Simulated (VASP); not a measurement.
# Li3Au (Fm-3m) in VASP: single point with PBEsol

Aim: the single point of Li3Au with PBEsol.

All numbers are computed with VASP 6.6.1; they aren't measurements. Logs are shortened: lines on timing, memory, paths and dates and some standing lists are left out, and cuts for length are marked.

### Step 1. The cell of the first run

Symmetry: Fm-3m, No. 225, cubic system. Conventional cell: a = 6.302 Å, b = 6.302 Å, c = 6.302 Å, α = 90.00°, β = 90.00°, γ = 90.00°. Within 3.6 Å of Li (site symmetry -43m) lie 10 Li at 2.73 to 3.15 Å and 4 Au at 2.73 Å. Li (site symmetry m-3m) has 8 Li at 2.73 Å and 6 Au at 3.15 Å within 3.6 Å. Au (site symmetry m-3m) has 14 Li at 2.73 to 3.15 Å within 3.6 Å.

### Step 2. Single point, PBEsol

The input, INCAR:

```
SYSTEM = Li3Au
ALGO     = Normal         ! electronic algorithm
EDIFF    = 1E-6           ! SCF threshold, eV
ENCUT    = 520            ! plane-wave cutoff, eV
GGA      = PS             ! functional
ISIF     = 2              ! what is computed and relaxed
ISMEAR   = -1             ! smearing method
LASPH    = .TRUE.         ! aspherical terms in the spheres
LCHARG   = .FALSE.        ! write CHGCAR
LREAL    = .FALSE.        ! projectors in reciprocal space
LWAVE    = .FALSE.        ! write WAVECAR
NBANDS   = 30             ! bands
NELM     = 80             ! most SCF steps
PREC     = Accurate       ! precision mode
SIGMA    = 0.1            ! smearing width, eV
```

The input, KPOINTS:

```
k-points
0
G
  5 5 5
  0 0 0
```

The input, POSCAR:

```
Li3Au
1.0
    0.0000000000      3.1510000000      3.1510000000
    3.1510000000      0.0000000000      3.1510000000
    6.3020000000      6.3020000000      0.0000000000
Li Au
6 2
Direct
    0.2500000000      0.2500000000      0.1250000000
    0.7500000000      0.7500000000      0.3750000000
    0.5000000000      0.5000000000      0.2500000000
    0.2500000000      0.2500000000      0.6250000000
    0.7500000000      0.7500000000      0.8750000000
    0.5000000000      0.5000000000      0.7500000000
    0.0000000000      0.0000000000      0.0000000000
    0.0000000000      0.0000000000      0.5000000000
```

Potentials or basis: VASP PAW PBE potentials, release 64 (Li_sv, Au).

Started as:

```bash
$ cat potpaw_PBE.64/Li_sv/POTCAR potpaw_PBE.64/Au/POTCAR > POTCAR
$ mpirun -np 1 vasp_std > vasp.out
```

OUTCAR:

```text
SYSTEM = Li3Au
   EDIFF = 1E-6
   ENCUT = 520
   GGA = PS
   ISIF = 2
   ISMEAR = -1
   LASPH = .TRUE.
   LREAL = .FALSE.
   NELM = 80
   PREC = Accurate

 ion  position               nearest neighbor table
   1  0.250  0.250  0.125-   7 2.73   7 2.73   7 2.73   8 2.73
   2  0.750  0.750  0.375-   7 2.73   8 2.73   8 2.73   8 2.73
   3  0.500  0.500  0.250-
   4  0.250  0.250  0.625-   8 2.73   8 2.73   7 2.73   8 2.73
   5  0.750  0.750  0.875-   7 2.73   8 2.73   7 2.73   7 2.73
   6  0.500  0.500  0.750-
   7  0.000  0.000  0.000-   5 2.73   5 2.73   1 2.73   2 2.73   4 2.73   5 2.73   1 2.73   1 2.73

   8  0.000  0.000  0.500-   2 2.73   2 2.73   1 2.73   2 2.73   4 2.73   5 2.73   4 2.73   4 2.73

  LATTYP: Found a trigonal (rhomboedric) cell.
 ALAT       =     7.7183421795
 COS(alpha) =     0.8333333333

  Lattice vectors:

 A1 = (   6.3020000000,   3.1510000000,  -3.1510000000)
 A2 = (   3.1510000000,   3.1510000000,  -6.3020000000)
 A3 = (   3.1510000000,   6.3020000000,  -3.1510000000)

Analysis of symmetry for initial positions (statically):
=====================================================================
 Subroutine PRICEL returns following result:

  LATTYP: Found a face centered cubic cell.
 ALAT       =     6.3020000000

  Lattice vectors:

 A1 = (   0.0000000000,   3.1510000000,   3.1510000000)
 A2 = (   3.1510000000,   0.0000000000,   3.1510000000)
 A3 = (   3.1510000000,   3.1510000000,   0.0000000000)

   2 primitive cells build up your supercell.

 Routine SETGRP: Setting up the symmetry group for a
 trigonal (rhombohedral) supercell.

 Subroutine GETGRP returns: Found 12 space group operations
 (whereof 12 operations were pure point group operations)
 out of a pool of 12 trial point group operations.

The static configuration has the point symmetry D_3d.

Analysis of symmetry for dynamics (positions and initial velocities):
=====================================================================
 Subroutine PRICEL returns following result:

  LATTYP: Found a face centered cubic cell.
 ALAT       =     6.3020000000

  Lattice vectors:

 A1 = (   0.0000000000,   3.1510000000,   3.1510000000)
[... 109 lines left out ...]
   NELM   =     80;   NELMIN=  2; NELMDL= -5     # of ELM steps
   EDIFF  = 0.1E-05   stopping-criterion for ELM
   LREAL  =      F    real-space projection
   EDIFFG = 0.1E-04   stopping-criterion for IOM
   NSW    =      0    number of steps for IOM
   IBRION =     -1    ionic relax: 0-MD 1-quasi-New 2-CG
   NFREE  =      0    steps in history (QN), initial steepest desc. (CG)
   ISIF   =      2    stress and relaxation
   ISYM   =      2    0-nonsym 1-usesym 2-fastsym
   POTIM  = 0.5000    time-step for ionic-motion
   TEBEG  =    0.0;   TEEND  =   0.0 temperature during run
   PSTRESS=    0.0 pullay stress
   NELECT =      40.0000    total number of electrons
   NUPDOWN=      -1.0000    fix difference up-down
   EMIN   =  10.00;   EMAX   =-10.00  energy-range for DOS
   EFERMI =   0.00;   METHOD = LEGACY
   ISMEAR =    -1;   SIGMA  =   0.10  broadening in eV -4-tet -1-fermi 0-gaus
   EFERMI_NEDOS =   21; number of points for ismear=-14 and -15
   IALGO  =     38    algorithm
   IMIX   =      4    mixing-type and parameters
     AMIX     =   0.40;   BMIX     =  1.00
     AMIX_MAG =   1.60;   BMIX_MAG =  1.00
  volume/ion in A,a.u.               =      15.64       105.56
  Fermi-wavevector in a.u.,A,eV,Ry     =   1.119334  2.115235 17.046862  1.252909
  Thomas-Fermi vector in A             =   2.255972
   LORBIT       =      0    0 simple, 1 ext, 2 COOP (PROOUT), +10 PAW based schemes
   GGA     = PS    functional components
   LHFCALC =     F    Hartree Fock is set to
   AEXX    =    0.0000 exact exchange contribution
   IVDW    =     0    specifies the selected vdW correction
   LEPSILON=     F    determine dielectric tensor
   LRPA    =     F    only Hartree local field effects (RPA)
 non-spin polarized calculation
  energy-cutoff  :      520.00
  volume of cell :      125.14
 maximum number of plane-waves:      3390
 NGX is ok and might be reduce to    36
   NGX = 17   NGY = 17   NGZ = 33

 number of electron      40.0000011 magnetization

 Free energy of the ion-electron system (eV)
  ---------------------------------------------------
  ext. energy  EPLUGINS =         0.00000000
  ---------------------------------------------------
  free energy    TOTEN  =       -22.64022174 eV

  energy without entropy =      -22.55475600  energy(sigma->0) =      -22.59748887

 E-fermi :   3.4519     XC(G=0):  -9.1838

 val. band max:        3.4306605022   @ k =   0.4000   0.2000   0.2000
 cond. band min:       3.5056191163   @ k =   0.4000   0.0000   0.0000
 fundamental gap:      0.0749586141
 Fermi energy:         3.4518670609

 k-point     1 :       0.0000    0.0000    0.0000
  band No.  band energies     occupation
      1     -42.2404      2.00000
      2     -42.2390      2.00000
      3     -41.6501      2.00000
      4     -41.6440      2.00000
      5     -41.6433      2.00000
      6     -41.6363      2.00000
[... 616 lines left out ...]
     29      10.8040      0.00000
     30      11.2589      0.00000

------------------------ aborting loop because EDIFF is reached ----------------------------------------

  FORCE on cell =-STRESS in cart. coord.  units (eV):
  Direction    XX          YY          ZZ          XY          YZ          ZX
  --------------------------------------------------------------------------------------
  -------------------------------------------------------------------------------------
  Total       -1.1730379     -1.1730379     -1.1730379     -0.0254898      0.0254898      0.0254898
  in kB      -15.0181837    -15.0181837    -15.0181837     -0.3263405      0.3263405      0.3263405
  external PRESSURE =     -15.0181837 kB  Pullay stress =       0.0000000 kB

 VOLUME and BASIS-vectors are now :
 -----------------------------------------------------------------------------
  energy-cutoff  :      520.00
  volume of cell :      125.14
      direct lattice vectors                 reciprocal lattice vectors
     0.000000000  3.151000000  3.151000000    -0.158679784  0.158679784  0.158679784
     3.151000000  0.000000000  3.151000000     0.158679784 -0.158679784  0.158679784
     6.302000000  6.302000000  0.000000000     0.079339892  0.079339892 -0.079339892

 POSITION                                       TOTAL-FORCE (eV/Angst)
 -----------------------------------------------------------------------------------
      1.57550      1.57550      1.57550        -0.006917     -0.006917      0.006917
      4.72650      4.72650      4.72650         0.006917      0.006917     -0.006917
      3.15100      3.15100      3.15100        -0.000000     -0.000000     -0.000000
      4.72650      4.72650      1.57550        -0.006917     -0.006917      0.006917
      7.87750      7.87750      4.72650         0.006917      0.006917     -0.006917
      6.30200      6.30200      3.15100        -0.000000     -0.000000     -0.000000
      0.00000      0.00000      0.00000        -0.000000     -0.000000     -0.000000
      3.15100      3.15100      0.00000        -0.000000     -0.000000     -0.000000
 -----------------------------------------------------------------------------------
    total drift:                               -0.000000      0.000000      0.000000

  FREE ENERGIE OF THE ION-ELECTRON SYSTEM (eV)
  ---------------------------------------------------
  free  energy   TOTEN  =       -22.6402217410 eV

  energy  without entropy=      -22.5547559989  energy(sigma->0) =      -22.59748887
```

stdout:

```text
POSCAR found type information on POSCAR LiAu
 POSCAR found :  2 types and       8 ions
 scaLAPACK will be used
 -----------------------------------------------------------------------------
|                                                                             |
|                                                                             |
|     You enforced a specific xc type in the INCAR file but a different       |
|     I HOPE YOU KNOW WHAT YOU ARE DOING!                                     |
|                                                                             |
 -----------------------------------------------------------------------------

 LDA part: xc-table for (Slater+PW92), standard interpolation
 POSCAR, INCAR and KPOINTS ok, starting setup
 FFT: planning ... GRIDC
 FFT: planning ... GRID_SOFT
 FFT: planning ... GRID
 WAVECAR not read
 entering main loop
```

Run time: 74 s. Hardware: 1 thread of Intel Xeon Platinum 8259CL at 2.50GHz (Skylake/Cascade Lake), shared host; peak memory 0.3 GiB.

Results:

| Item | Value |
| --- | --- |
| Free energy | -22.6402 eV |
| Band gap on the k mesh | zero (bands 20 and 21 overlap by 3.47 eV) |

Levels at points of the mesh, in eV from the Fermi level:
| k point | band 17 | band 18 | band 19 | band 20 | band 21 | band 22 | band 23 | band 24 |
| --- | --- | --- | --- | --- | --- | --- | --- | --- |
| (0.00, 0.00, 0.00) | -3.92 | -3.52 | -2.01 | 3.06 | 3.06 | 4.06 | 4.06 | 4.06 |

Caveat: the cutoff is under 1.25 times the usual one of these potentials, so pressure, stress and relaxed cells hold a basis-set (Pulay) error; the PAW data sets were made with another functional, which shifts forces and pressure a little; spin-orbit coupling is left out, which moves the levels of the heavy elements.

The gap in the log of VASP goes by the Fermi energy; the results here count the filled bands.